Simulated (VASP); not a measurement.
# CaZn3 (Pm-3m) in VASP: a series of runs

One crystal, CaZn3, is run at these levels: PBEsol; tasks: single point.

All numbers are computed with VASP 6.6.1; they aren't measurements. Logs are shortened: lines on timing, memory, paths and dates and some standing lists are left out, and cuts for length are marked.

## Step 1: Starting point

The structure is cubic, space group Pm-3m (No. 221). Conventional cell: a = 4.392 Å, b = 4.392 Å, c = 4.392 Å, α = 90.00°, β = 90.00°, γ = 90.00°. Around Ca (site symmetry m-3m) lie 12 Zn at 3.11 Å. Zn (site symmetry 4/mmm) is surrounded by 4 Ca at 3.11 Å and 8 Zn at 3.11 Å.

The cell comes from a database or a generator and needn't be the stable form of this composition.

## Step 2: Single point, PBEsol

Input file INCAR:

```
SYSTEM = CaZn3
PREC = Accurate ; ENCUT = 520
EDIFF = 1E-7 ; ISMEAR = 1
SIGMA = 0.05 ; LREAL = .FALSE.
LASPH = .TRUE. ; NELM = 60
ALGO = Normal ; ISIF = 2
LWAVE = .FALSE. ; LCHARG = .FALSE.
GGA = PS ; NBANDS = 31
```

Input file KPOINTS:

```
Automatic mesh
0
G
  5 5 5
  0 0 0
```

Input file POSCAR:

```
CaZn3
1.0
    4.3918839101      0.0000000000      0.0000000000
    0.0000000000      4.3918839101      0.0000000000
    0.0000000000      0.0000000000      4.3918839101
Ca Zn
1 3
Direct
    0.0000000000      0.0000000000      0.0000000000
    0.5000000000      0.5000000000      0.0000000000
    0.5000000000      0.0000000000      0.5000000000
    0.0000000000      0.5000000000      0.5000000000
```

Potentials or basis: VASP PAW PBE potentials, release 64 (Ca_sv, Zn).

Command:

```
$ cat potpaw_PBE.64/Ca_sv/POTCAR potpaw_PBE.64/Zn/POTCAR > POTCAR
$ mpirun -np 1 vasp_std > vasp.out
```

OUTCAR:

```text
SYSTEM = CaZn3
   PREC = Accurate
   ENCUT = 520
   EDIFF = 1E-7
   ISMEAR = 1
   LREAL = .FALSE.
   LASPH = .TRUE.
   NELM = 60
   ISIF = 2
   GGA = PS

 ion  position               nearest neighbor table
   1  0.000  0.000  0.000-   2 3.11   3 3.11   4 3.11   3 3.11   4 3.11   2 3.11   4 3.11   4 3.11
                             2 3.11   3 3.11   3 3.11   2 3.11
   2  0.500  0.500  0.000-   1 3.11   1 3.11   1 3.11   1 3.11
   3  0.500  0.000  0.500-   1 3.11   1 3.11   1 3.11   1 3.11
   4  0.000  0.500  0.500-   1 3.11   1 3.11   1 3.11   1 3.11

  LATTYP: Found a simple cubic cell.
 ALAT       =     4.3918839101

  Lattice vectors:

 A1 = (   4.3918839101,   0.0000000000,   0.0000000000)
 A2 = (   0.0000000000,   4.3918839101,   0.0000000000)
 A3 = (   0.0000000000,   0.0000000000,   4.3918839101)

Analysis of symmetry for initial positions (statically):
=====================================================================
 Subroutine PRICEL returns:
 Original cell was already a primitive cell.

 Routine SETGRP: Setting up the symmetry group for a
 simple cubic supercell.

 Subroutine GETGRP returns: Found 48 space group operations
 (whereof 48 operations were pure point group operations)
 out of a pool of 48 trial point group operations.

The static configuration has the point symmetry O_h .

Analysis of symmetry for dynamics (positions and initial velocities):
=====================================================================
 Subroutine PRICEL returns:
 Original cell was already a primitive cell.

 Routine SETGRP: Setting up the symmetry group for a
 simple cubic supercell.

 Subroutine GETGRP returns: Found 48 space group operations
 (whereof 48 operations were pure point group operations)
 out of a pool of 48 trial point group operations.

The dynamic configuration has the point symmetry O_h .

 Subroutine INISYM returns: Found 48 space group operations
 (whereof 48 operations are pure point group operations),
 and found     1 'primitive' translations

----------------------------------------------------------------------------------------

                                     Primitive cell

  volume of cell :      84.7135

  direct lattice vectors                    reciprocal lattice vectors
     4.391883910  0.000000000  0.000000000     0.227692721  0.000000000  0.000000000
     0.000000000  4.391883910  0.000000000     0.000000000  0.227692721  0.000000000
[... 75 lines left out ...]
   LREAL  =      F    real-space projection
   EDIFFG = 0.1E-05   stopping-criterion for IOM
   NSW    =      0    number of steps for IOM
   IBRION =     -1    ionic relax: 0-MD 1-quasi-New 2-CG
   NFREE  =      0    steps in history (QN), initial steepest desc. (CG)
   ISIF   =      2    stress and relaxation
   ISYM   =      2    0-nonsym 1-usesym 2-fastsym
   POTIM  = 0.5000    time-step for ionic-motion
   TEBEG  =    0.0;   TEEND  =   0.0 temperature during run
   PSTRESS=    0.0 pullay stress
   NELECT =      46.0000    total number of electrons
   NUPDOWN=      -1.0000    fix difference up-down
   EMIN   =  10.00;   EMAX   =-10.00  energy-range for DOS
   EFERMI =   0.00;   METHOD = LEGACY
   ISMEAR =     1;   SIGMA  =   0.05  broadening in eV -4-tet -1-fermi 0-gaus
   EFERMI_NEDOS =   21; number of points for ismear=-14 and -15
   IALGO  =     38    algorithm
   IMIX   =      4    mixing-type and parameters
     AMIX     =   0.40;   BMIX     =  1.00
     AMIX_MAG =   1.60;   BMIX_MAG =  1.00
  volume/ion in A,a.u.               =      21.18       142.92
  Fermi-wavevector in a.u.,A,eV,Ry     =   1.335601  2.523919 24.270465  1.783829
  Thomas-Fermi vector in A             =   2.464292
   LORBIT       =      0    0 simple, 1 ext, 2 COOP (PROOUT), +10 PAW based schemes
   GGA     = PS    functional components
   LHFCALC =     F    Hartree Fock is set to
   AEXX    =    0.0000 exact exchange contribution
   IVDW    =     0    specifies the selected vdW correction
   LEPSILON=     F    determine dielectric tensor
   LRPA    =     F    only Hartree local field effects (RPA)
 non-spin polarized calculation
 Methfessel and Paxton  Order N= 1 SIGMA  =   0.05
  energy-cutoff  :      520.00
  volume of cell :       84.71
 maximum number of plane-waves:      2305
 NGX is ok and might be reduce to    36
   NGX = 17   NGY = 17   NGZ = 17

 number of electron      45.9999978 magnetization

 Free energy of the ion-electron system (eV)
  ---------------------------------------------------
  ext. energy  EPLUGINS =         0.00000000
  ---------------------------------------------------
  free energy    TOTEN  =        -7.00070532 eV

  energy without entropy =       -6.99948821  energy(sigma->0) =       -7.00029961

 E-fermi :   2.2520     XC(G=0): -10.1468

 val. band max:        2.0675452731   @ k =   0.4000   0.4000   0.4000
 cond. band min:       2.2627269261   @ k =   0.4000   0.2000   0.2000
 fundamental gap:      0.1951816530
 Fermi energy:         2.2519746898

 k-point     1 :       0.0000    0.0000    0.0000
  band No.  band energies     occupation
      1     -38.5642      2.00000
      2     -19.6915      2.00000
      3     -19.6915      2.00000
      4     -19.6915      2.00000
      5      -5.5654      2.00000
      6      -5.1581      2.00000
[... 329 lines left out ...]
     30       7.6154      0.00000
     31       7.6154      0.00000

------------------------ aborting loop because EDIFF is reached ----------------------------------------

  FORCE on cell =-STRESS in cart. coord.  units (eV):
  Direction    XX          YY          ZZ          XY          YZ          ZX
  --------------------------------------------------------------------------------------
  -------------------------------------------------------------------------------------
  Total       -2.2124911     -2.2124911     -2.2124911      0.0000000      0.0000000      0.0000000
  in kB      -41.8446140    -41.8446140    -41.8446140      0.0000000      0.0000000      0.0000000
  external PRESSURE =     -41.8446140 kB  Pullay stress =       0.0000000 kB

 VOLUME and BASIS-vectors are now :
 -----------------------------------------------------------------------------
  energy-cutoff  :      520.00
  volume of cell :       84.71
      direct lattice vectors                 reciprocal lattice vectors
     4.391883910  0.000000000  0.000000000     0.227692721  0.000000000  0.000000000
     0.000000000  4.391883910  0.000000000     0.000000000  0.227692721  0.000000000
     0.000000000  0.000000000  4.391883910     0.000000000  0.000000000  0.227692721

 POSITION                                       TOTAL-FORCE (eV/Angst)
 -----------------------------------------------------------------------------------
      0.00000      0.00000      0.00000         0.000000      0.000000      0.000000
      2.19594      2.19594      0.00000         0.000000      0.000000      0.000000
      2.19594      0.00000      2.19594         0.000000      0.000000      0.000000
      0.00000      2.19594      2.19594         0.000000      0.000000      0.000000
 -----------------------------------------------------------------------------------
    total drift:                                0.000000      0.000000      0.000000

  FREE ENERGIE OF THE ION-ELECTRON SYSTEM (eV)
  ---------------------------------------------------
  free  energy   TOTEN  =        -7.0007053166 eV

  energy  without entropy=       -6.9994882088  energy(sigma->0) =       -7.00029961
```

It took 39 s on 1 thread of Intel Xeon Platinum 8259CL at 2.50GHz (Skylake/Cascade Lake), shared host; peak memory 0.2 GiB.

Results:

| Quantity | Value |
| --- | --- |
| Free energy | -7.0007 eV |
| Pressure | -4.2 GPa |
| Band gap on the k mesh | none (metal or under the smearing width) |

Caveat: the PAW data sets were made with another functional, which shifts forces and pressure a little.

## Step 3: Single point, PBEsol

This run uses another cell than the first one, of 21.79 Å³/atom, 1.029 times its volume.

Input file INCAR:

```
PREC = Accurate
ENCUT = 520
EDIFF = 1E-6
ISMEAR = 1
SIGMA = 0.05
LREAL = False
LASPH = True
NELM = 100
ALGO = Normal
ISIF = 2
LWAVE = False
LCHARG = False
GGA = PS
NBANDS = 31
```

Input file KPOINTS:

```
regular mesh
0
Gamma
  5 5 5
```

Input file POSCAR:

```
CaZn3
1.0
    4.4337138934      0.0000000000      0.0000000000
    0.0000000000      4.4337138934      0.0000000000
    0.0000000000      0.0000000000      4.4337138934
Ca Zn
1 3
Direct
    0.0000000000      0.0000000000      0.0000000000
    0.5000000000      0.5000000000      0.0000000000
    0.5000000000      0.0000000000      0.5000000000
    0.0000000000      0.5000000000      0.5000000000
```

Potentials or basis: VASP PAW PBE potentials, release 64 (Ca_sv, Zn).

Command:

```
$ cat potpaw_PBE.64/Ca_sv/POTCAR potpaw_PBE.64/Zn/POTCAR > POTCAR
$ mpirun -np 1 vasp_std > vasp.out
```

It took 28 s on 1 thread of Intel Xeon Platinum 8259CL at 2.50GHz (Skylake/Cascade Lake), shared host; peak memory 0.2 GiB.

Results (log left out):

* Free energy: -6.9309 eV
* Pressure: -5.0 GPa
* Band gap on the k mesh: none (metal or under the smearing width)

Levels at points of the mesh, in eV from the Fermi level:
| k point | band 18 | band 19 | band 20 | band 21 | band 22 | band 23 | band 24 | band 25 | band 26 | band 27 |
| --- | --- | --- | --- | --- | --- | --- | --- | --- | --- | --- |
| (0.00, 0.00, 0.00) | -6.78 | -6.78 | -6.78 | -0.92 | -0.92 | 0.08 | 0.08 | 0.08 | 3.49 | 3.49 |

Caveat: the PAW data sets were made with another functional, which shifts forces and pressure a little.
